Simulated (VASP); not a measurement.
# CaCu2O3: structure and properties in VASP, part 7 of 8

How well does r2SCAN + rVV10 reproduce what experiment finds for CaCu2O3? The cell is relaxed first, and properties follow on it. The start is a computed cell from the Materials Project.

VASP 6.6.1; r2SCAN with rVV10, no spin polarisation; plane waves and PAW (Ca_sv, Cu, O).

Still holding for the runs below: This run has no spin polarisation, although Cu can carry a moment. The k-mesh is coarse for a metal. Oxides and halides of Cu are often magnetic insulators, and a metal at this level, without U or exact exchange, may be an artefact.

So far. Step 5 (Bands along the symmetry lines (r2SCAN + rVV10)): Of the bands kept, 4 cross the Fermi level on this path. Step 6 (Density of states (r2SCAN + rVV10)): The finer mesh and the other smearing move the Fermi level by +0.03 eV from the 5×2×6 run, a small shift, which tests the Fermi level alone. Of the states within 0.3 eV of the Fermi level, the largest shares in the PAW spheres are Cu d 56 % and O p 29 %. The relaxed cell has a, b, c = 4.054, 10.231, 3.458 Å (conventional setting).

## 7. Electric field gradients (r2SCAN + rVV10)

Field gradients probe how far the charge around each nucleus departs from cubic symmetry; LASPH keeps the non-spherical terms inside the spheres.

INCAR

```
SYSTEM = CaCu2O3
PREC = Accurate
ENCUT = 520
EDIFF = 1E-07
NELM = 100
ISMEAR = 0
SIGMA = 0.05
LREAL = .FALSE.
ALGO = Normal
METAGGA = R2SCAN
LUSE_VDW = .TRUE.
IVDW_NL = 2
BPARAM = 11.95
CPARAM = 0.0093
LASPH = .TRUE.
NBANDS = 62
LORBIT = 11
LWAVE = .FALSE.
LCHARG = .FALSE.
KPAR = 4
NCORE = 2
LEFG = .TRUE.
```

POSCAR

```
CaCu2O3
1.0
    4.0537761648      0.0000000000      0.0000000000
    0.0000000000     10.2307341413      0.0000000000
    0.0000000000      0.0000000000      3.4576592270
Ca Cu O
2 4 6
Direct
    0.0000000000      0.0000000000      0.3649935645
    0.5000000000      0.5000000000      0.6350064355
    0.0000000000      0.6657396220      0.1324772355
    0.0000000000      0.3342603780      0.1324772355
    0.5000000000      0.8342603780      0.8675227645
    0.5000000000      0.1657396220      0.8675227645
    0.5000000000      0.0000000000      0.6449507537
    0.0000000000      0.5000000000      0.3550492463
    0.0000000000      0.1682634275      0.8936728481
    0.5000000000      0.6682634275      0.1063271519
    0.5000000000      0.3317365725      0.1063271519
    0.0000000000      0.8317365725      0.8936728481
```

KPOINTS

```
Automatic mesh
0
Gamma
5 2 6
0 0 0
```

The projector-augmented-wave data sets are Ca_sv, Cu and O (PBE family, release 64).

Command:

```
> mpirun -np 8 vasp_std
```

Output:

```text
[... set-up lines as in an earlier step ...]
 entering main loop
       N       E                     dE             d eps       ncg     rms          rms(c)
Total rVV10 correction in eV:      2.6314166   103.7189415
Total rVV10 correction in eV:      2.6314166   103.7189415
Total rVV10 correction in eV:      2.6314166   103.7189415
Total rVV10 correction in eV:      2.6314166   103.7189415
[... 5 cycles as in an earlier step ...]
Total rVV10 correction in eV:      2.6487588   103.7189395
Total rVV10 correction in eV:      2.6487588   103.7189395
Total rVV10 correction in eV:      2.6487588   103.7189395
Total rVV10 correction in eV:      2.6487588   103.7189395
[... 1 cycle as in an earlier step ...]
Total rVV10 correction in eV:      2.7040634   103.7189407
Total rVV10 correction in eV:      2.7040634   103.7189407
Total rVV10 correction in eV:      2.7040634   103.7189407
Total rVV10 correction in eV:      2.7040634   103.7189407
[... 1 cycle as in an earlier step ...]
Total rVV10 correction in eV:      2.7299480   103.7189402
Total rVV10 correction in eV:      2.7299480   103.7189402
Total rVV10 correction in eV:      2.7299480   103.7189402
Total rVV10 correction in eV:      2.7299480   103.7189402
[... 1 cycle as in an earlier step ...]
Total rVV10 correction in eV:      2.8012544   103.7189401
Total rVV10 correction in eV:      2.8012544   103.7189401
Total rVV10 correction in eV:      2.8012544   103.7189401
Total rVV10 correction in eV:      2.8012544   103.7189401
[... 1 cycle as in an earlier step ...]
Total rVV10 correction in eV:      2.7930359   103.7189402
Total rVV10 correction in eV:      2.7930359   103.7189402
Total rVV10 correction in eV:      2.7930359   103.7189402
Total rVV10 correction in eV:      2.7930359   103.7189402
[... 1 cycle as in an earlier step ...]
Total rVV10 correction in eV:      2.7924089   103.7189402
Total rVV10 correction in eV:      2.7924089   103.7189402
Total rVV10 correction in eV:      2.7924089   103.7189402
Total rVV10 correction in eV:      2.7924089   103.7189402
[... 1 cycle as in an earlier step ...]
Total rVV10 correction in eV:      2.7944636   103.7189402
Total rVV10 correction in eV:      2.7944636   103.7189402
Total rVV10 correction in eV:      2.7944636   103.7189402
Total rVV10 correction in eV:      2.7944636   103.7189402
[... 1 cycle as in an earlier step ...]
Total rVV10 correction in eV:      2.7952419   103.7189402
Total rVV10 correction in eV:      2.7952419   103.7189402
Total rVV10 correction in eV:      2.7952419   103.7189402
Total rVV10 correction in eV:      2.7952419   103.7189402
[... 1 cycle as in an earlier step ...]
Total rVV10 correction in eV:      2.7957190   103.7189402
Total rVV10 correction in eV:      2.7957190   103.7189402
Total rVV10 correction in eV:      2.7957190   103.7189402
Total rVV10 correction in eV:      2.7957190   103.7189402
[... 1 cycle as in an earlier step ...]
Total rVV10 correction in eV:      2.7958187   103.7189402
Total rVV10 correction in eV:      2.7958187   103.7189402
Total rVV10 correction in eV:      2.7958187   103.7189402
Total rVV10 correction in eV:      2.7958187   103.7189402
[... 1 cycle as in an earlier step ...]
Total rVV10 correction in eV:      2.7957972   103.7189402
Total rVV10 correction in eV:      2.7957972   103.7189402
Total rVV10 correction in eV:      2.7957972   103.7189402
Total rVV10 correction in eV:      2.7957972   103.7189402
[... 1 cycle as in an earlier step ...]
Total rVV10 correction in eV:      2.7958155   103.7189402
Total rVV10 correction in eV:      2.7958155   103.7189402
Total rVV10 correction in eV:      2.7958155   103.7189402
Total rVV10 correction in eV:      2.7958155   103.7189402
DAV:  17    -0.108805725872E+03    0.13247E-05   -0.28626E-06  4560   0.142E-02    0.323E-03
Total rVV10 correction in eV:      2.7958482   103.7189402
Total rVV10 correction in eV:      2.7958482   103.7189402
Total rVV10 correction in eV:      2.7958482   103.7189402
Total rVV10 correction in eV:      2.7958482   103.7189402
DAV:  18    -0.108805726530E+03   -0.65787E-06   -0.12006E-06  4184   0.156E-02    0.894E-04
Total rVV10 correction in eV:      2.7958490   103.7189402
Total rVV10 correction in eV:      2.7958490   103.7189402
Total rVV10 correction in eV:      2.7958490   103.7189402
Total rVV10 correction in eV:      2.7958490   103.7189402
DAV:  19    -0.108805726624E+03   -0.93565E-07   -0.14096E-07  1952   0.368E-03
Total rVV10 correction in eV:      2.7958444   103.7189402
Total rVV10 correction in eV:      2.7958444   103.7189402
Total rVV10 correction in eV:      2.7958444   103.7189402
Total rVV10 correction in eV:      2.7958444   103.7189402
Total rVV10 correction in eV:      2.7958485   103.7189402
Total rVV10 correction in eV:      2.7958485   103.7189402
Total rVV10 correction in eV:      2.7958485   103.7189402
Total rVV10 correction in eV:      2.7958485   103.7189402
ion   1
     0.0000000     0.0000000     0.0000000    -0.0033889     0.0000000     0.0086552
     0.0000398     0.0000000     0.0000000    -0.0033889     0.0000000     0.0086552
     0.0000548     0.0000000     0.0000000    -0.0033889     0.0000000     0.0086552
     0.0000754     0.0000000     0.0000000    -0.0033889     0.0000000     0.0086552
     0.0001039     0.0000000     0.0000000    -0.0033889     0.0000000     0.0086553

     0.0000000     0.0000000     0.0000000    -1.4925849     0.0000000    14.6317369
     0.0000398     0.0000000     0.0000000    -1.4925769     0.0000000    14.6316590
     0.0000548     0.0000000     0.0000000    -1.4925723     0.0000000    14.6316134
     0.0000754     0.0000000     0.0000000    -1.4925646     0.0000000    14.6315387
     0.0001039     0.0000000     0.0000000    -1.4925522     0.0000000    14.6314168

ion   2
     0.0000000     0.0000000     0.0000000    -0.0033889     0.0000000     0.0086552
     0.0000398     0.0000000     0.0000000    -0.0033889     0.0000000     0.0086552
     0.0000548     0.0000000     0.0000000    -0.0033889     0.0000000     0.0086552
     0.0000754     0.0000000     0.0000000    -0.0033889     0.0000000     0.0086552
     0.0001039     0.0000000     0.0000000    -0.0033889     0.0000000     0.0086553

     0.0000000     0.0000000     0.0000000    -1.4925849     0.0000000    14.6317369
     0.0000398     0.0000000     0.0000000    -1.4925769     0.0000000    14.6316590
     0.0000548     0.0000000     0.0000000    -1.4925723     0.0000000    14.6316134
     0.0000754     0.0000000     0.0000000    -1.4925646     0.0000000    14.6315387
     0.0001039     0.0000000     0.0000000    -1.4925522     0.0000000    14.6314168

ion   3
     0.0000000    -0.0000000    18.6227734    17.6395967     0.0000000     2.2777749
[...]
0.0000000     0.0000000     7.2362541    21.5667422     0.0000000   -24.2731705
     0.0000464     0.0000000     7.2393956    21.5693322     0.0000000   -24.2721000
     0.0000639     0.0000000     7.2412833    21.5708954     0.0000000   -24.2714649
     0.0000880     0.0000000     7.2444189    21.5734960     0.0000000   -24.2704146
     0.0001211     0.0000000     7.2496017    21.5778010     0.0000000   -24.2686865

ion   4
     0.0000000     0.0000000   -18.6227734    17.6395967     0.0000000     2.2777749
     0.0000464     0.0000000   -18.6227732    17.6395965     0.0000000     2.2777748
     0.0000639     0.0000000   -18.6227729    17.6395963     0.0000000     2.2777748
     0.0000880     0.0000000   -18.6227725    17.6395959     0.0000000     2.2777747
     0.0001211     0.0000000   -18.6227717    17.6395952     0.0000000     2.2777745

     0.0000000    -0.0000000    -7.2362541    21.5667422     0.0000000   -24.2731705
     0.0000464    -0.0000000    -7.2393956    21.5693322     0.0000000   -24.2721000
     0.0000639    -0.0000000    -7.2412833    21.5708954     0.0000000   -24.2714649
     0.0000880    -0.0000000    -7.2444189    21.5734960     0.0000000   -24.2704146
     0.0001211    -0.0000000    -7.2496017    21.5778010     0.0000000   -24.2686865

ion   5
     0.0000000    -0.0000000    18.6227734    17.6395967     0.0000000     2.2777749
     0.0000464    -0.0000000    18.6227732    17.6395965     0.0000000     2.2777748
     0.0000639    -0.0000000    18.6227729    17.6395963     0.0000000     2.2777748
     0.0000880    -0.0000000    18.6227725    17.6395959     0.0000000     2.2777747
     0.0001211    -0.0000000    18.6227717    17.6395952     0.0000000     2.2777745

     0.0000000     0.0000000     7.2362541    21.5667422     0.0000000   -24.2731705
     0.0000464     0.0000000     7.2393956    21.5693322     0.0000000   -24.2721000
     0.0000639     0.0000000     7.2412833    21.5708954     0.0000000   -24.2714649
     0.0000880     0.0000000     7.2444189    21.5734960     0.0000000   -24.2704146
     0.0001211     0.0000000     7.2496017    21.5778010     0.0000000   -24.2686865

ion   6
     0.0000000     0.0000000   -18.6227734    17.6395967     0.0000000     2.2777749
     0.0000464     0.0000000   -18.6227732    17.6395965     0.0000000     2.2777748
     0.0000639     0.0000000   -18.6227729    17.6395963     0.0000000     2.2777748
     0.0000880     0.0000000   -18.6227725    17.6395959     0.0000000     2.2777747
     0.0001211     0.0000000   -18.6227717    17.6395952     0.0000000     2.2777745

     0.0000000    -0.0000000    -7.2362541    21.5667422     0.0000000   -24.2731705
     0.0000464    -0.0000000    -7.2393956    21.5693322     0.0000000   -24.2721000
     0.0000639    -0.0000000    -7.2412833    21.5708954     0.0000000   -24.2714649
     0.0000880    -0.0000000    -7.2444189    21.5734960     0.0000000   -24.2704146
     0.0001211    -0.0000000    -7.2496017    21.5778010     0.0000000   -24.2686865

ion   7
     0.0000000     0.0000000     0.0000000    -1.3912656     0.0000000    28.9991587
     0.0000293     0.0000000     0.0000000    -1.3912656     0.0000000    28.9991585
     0.0000403     0.0000000     0.0000000    -1.3912656     0.0000000    28.9991583
     0.0000555     0.0000000     0.0000000    -1.3912656     0.0000000    28.9991579
     0.0000765     0.0000000     0.0000000    -1.3912656     0.0000000    28.9991572

     0.0000000     0.0000000     0.0000000    -2.2732716     0.0000000    86.6664537
     0.0000293     0.0000000     0.0000000    -2.2732713     0.0000000    86.6664318
     0.0000403     0.0000000     0.0000000    -2.2732711     0.0000000    86.6664171
     0.0000555     0.0000000     0.0000000    -2.2732707     0.0000000    86.6663922
     0.0000765     0.0000000     0.0000000    -2.2732701     0.0000000    86.6663503

ion   8
     0.0000000     0.0000000     0.0000000    -1.3912656     0.0000000    28.9991587
     0.0000293     0.0000000     0.0000000    -1.3912656     0.0000000    28.9991585
     0.0000403     0.0000000     0.0000000    -1.3912656     0.0000000    28.9991583
     0.0000555     0.0000000     0.0000000    -1.3912656     0.0000000    28.9991579
     0.0000765     0.0000000     0.0000000    -1.3912656     0.0000000    28.9991572

     0.0000000     0.0000000     0.0000000    -2.2732716     0.0000000    86.6664537
     0.0000293     0.0000000     0.0000000    -2.2732713     0.0000000    86.6664318
     0.0000403     0.0000000     0.0000000    -2.2732711     0.0000000    86.6664171
     0.0000555     0.0000000     0.0000000    -2.2732707     0.0000000    86.6663922
     0.0000765     0.0000000     0.0000000    -2.2732701     0.0000000    86.6663503

ion   9
     0.0000000     0.0000000   -10.2544373    17.6291567     0.0000000   -17.0494212
     0.0000293     0.0000000   -10.2544372    17.6291566     0.0000000   -17.0494211
     0.0000403     0.0000000   -10.2544372    17.6291565     0.0000000   -17.0494210
     0.0000555     0.0000000   -10.2544370    17.6291563     0.0000000   -17.0494208
     0.0000765     0.0000000   -10.2544368    17.6291558     0.0000000   -17.0494204

     0.0000000     0.0000000   -31.4359505    52.7149021     0.0000000   -49.3081124
     0.0000293     0.0000000   -31.4359424    52.7148888     0.0000000   -49.3081002
     0.0000403     0.0000000   -31.4359371    52.7148799     0.0000000   -49.3080920
     0.0000555     0.0000000   -31.4359279    52.7148648     0.0000000   -49.3080780
     0.0000765     0.0000000   -31.4359125    52.7148393     0.0000000   -49.3080546

ion  10
     0.0000000    -0.0000000    10.2544373    17.6291567     0.0000000   -17.0494212
     0.0000293    -0.0000000    10.2544372    17.6291566     0.0000000   -17.0494211
     0.0000403    -0.0000000    10.2544372    17.6291565     0.0000000   -17.0494210
     0.0000555    -0.0000000    10.2544370    17.6291563     0.0000000   -17.0494208
     0.0000765    -0.0000000    10.2544368    17.6291558     0.0000000   -17.0494204

     0.0000000    -0.0000000    31.4359505    52.7149021     0.0000000   -49.3081124
     0.0000293    -0.0000000    31.4359424    52.7148888     0.0000000   -49.3081002
     0.0000403    -0.0000000    31.4359371    52.7148799     0.0000000   -49.3080920
     0.0000555    -0.0000000    31.4359279    52.7148648     0.0000000   -49.3080780
     0.0000765    -0.0000000    31.4359125    52.7148393     0.0000000   -49.3080546

ion  11
     0.0000000     0.0000000   -10.2544373    17.6291567     0.0000000   -17.0494212
     0.0000293     0.0000000   -10.2544372    17.6291566     0.0000000   -17.0494211
     0.0000403     0.0000000   -10.2544372    17.6291565     0.0000000   -17.0494210
     0.0000555     0.0000000   -10.2544370    17.6291563     0.0000000   -17.0494208
     0.0000765     0.0000000   -10.2544368    17.6291558     0.0000000   -17.0494204

     0.0000000     0.0000000   -31.4359505    52.7149021     0.0000000   -49.3081124
     0.0000293     0.0000000   -31.4359424    52.7148888     0.0000000   -49.3081002
     0.0000403     0.0000000   -31.4359371    52.7148799     0.0000000   -49.3080920
     0.0000555     0.0000000   -31.4359279    52.7148648     0.0000000   -49.3080780
     0.0000765     0.0000000   -31.4359125    52.7148393     0.0000000   -49.3080546

ion  12
     0.0000000    -0.0000000    10.2544373    17.6291567     0.0000000   -17.0494212
     0.0000293    -0.0000000    10.2544372    17.6291566     0.0000000   -17.0494211
     0.0000403    -0.0000000    10.2544372    17.6291565     0.0000000   -17.0494210
     0.0000555    -0.0000000    10.2544370    17.6291563     0.0000000   -17.0494208
     0.0000765    -0.0000000    10.2544368    17.6291558     0.0000000   -17.0494204

     0.0000000    -0.0000000    31.4359505    52.7149021     0.0000000   -49.3081124
     0.0000293    -0.0000000    31.4359424    52.7148888     0.0000000   -49.3081002
     0.0000403    -0.0000000    31.4359371    52.7148799     0.0000000   -49.3080920
     0.0000555    -0.0000000    31.4359279    52.7148648     0.0000000   -49.3080780
     0.0000765    -0.0000000    31.4359125    52.7148393     0.0000000   -49.3080546

   1 F= -.10880573E+03 E0= -.10880248E+03  d E =-.648702E-02
```

Elapsed: 2.1 min, on 8 MPI ranks of Intel Xeon 6975P-C (Granite Rapids), shared host; peak memory 3 GiB.

[end of part 7 of 8]

[Lines on the potential files, build, host, timing and source positions are cut from VASP's logs without a mark.]

[Logs are printed without paths, hosts, clocks, repeated set-up lines and the standing remarks that a program may print on its own settings, such as how far it seeks lower states.]

[Hosts, paths, dates, database ids (printed as entryN), source tags and the programs' standing remarks are cut or masked in the printed files.]

[A measured line is paired with the nearest computed mode of its activity, which favours agreement.]

[In band tables of VASP the shares of atoms and orbitals are scaled to a sum of 1 inside the atoms' spheres.]
